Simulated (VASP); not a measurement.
# Y3Sn under changes of volume

One of the cells (29.015 Å³/atom); the others are scaled copies at fixed shape and fractional positions:

```xyz
4
Lattice="0.0000 3.8715 3.8715 3.8715 0.0000 3.8715 3.8715 3.8715 0.0000" Properties=species:S:1:pos:R:3 pbc="T T T"
Sn    3.8715    3.8715    3.8715
Y     5.8073    5.8073    5.8073
Y     1.9358    1.9358    1.9358
Y     0.0000    0.0000    0.0000
```

The cell comes from a database or a generator and needn't be the stable form of this composition.

```yaml
Program: VASP 6.6.1
Functional: PBE
Potentials_or_basis: VASP PAW PBE potentials, release 64 (Sn_d, Y_sv)
Cutoff: 520 eV
k_mesh: 6 × 6 × 6
Occupations: fermi-dirac, width 0.05 eV
Spin: no spin polarisation
```

```csv
volume (Å³/atom),energy over the lowest point (meV/atom),pressure (GPa)
26.739,12.69,3.1
27.308,4.18,1.8
27.877,0.00,0.6
29.015,?,?
29.584,9.36,-2.2
30.153,18.63,-3.0
```

Problem. What does the run at 29.015 Å³/atom give?

Solution. Energy over the lowest point 2.95 meV/atom; pressure -1.4 GPa.

Worked out: A Birch-Murnaghan fit of order 3 (a polynomial in V^(-2/3)) to the other rows has its minimum at 28.20 Å³/atom with B0 = V·E''(V) = 51 GPa and B' = 4.1. It gives 2.95 meV/atom at 29.015 Å³/atom, against the run's 2.95, and -dE/dV = -1.4 GPa, against -1.4.

Energies are extrapolated to zero smearing.

Run times: 6 timed runs behind this (PBE equation of state; inputs of 4 atoms) took 46 to 58 s of wall time each (median 51 s), on one MPI rank of AMD EPYC 9R45 (Zen 5). Launch command: `mpirun -np 1 vasp_std > vasp.out`. The hosts were shared with other jobs.
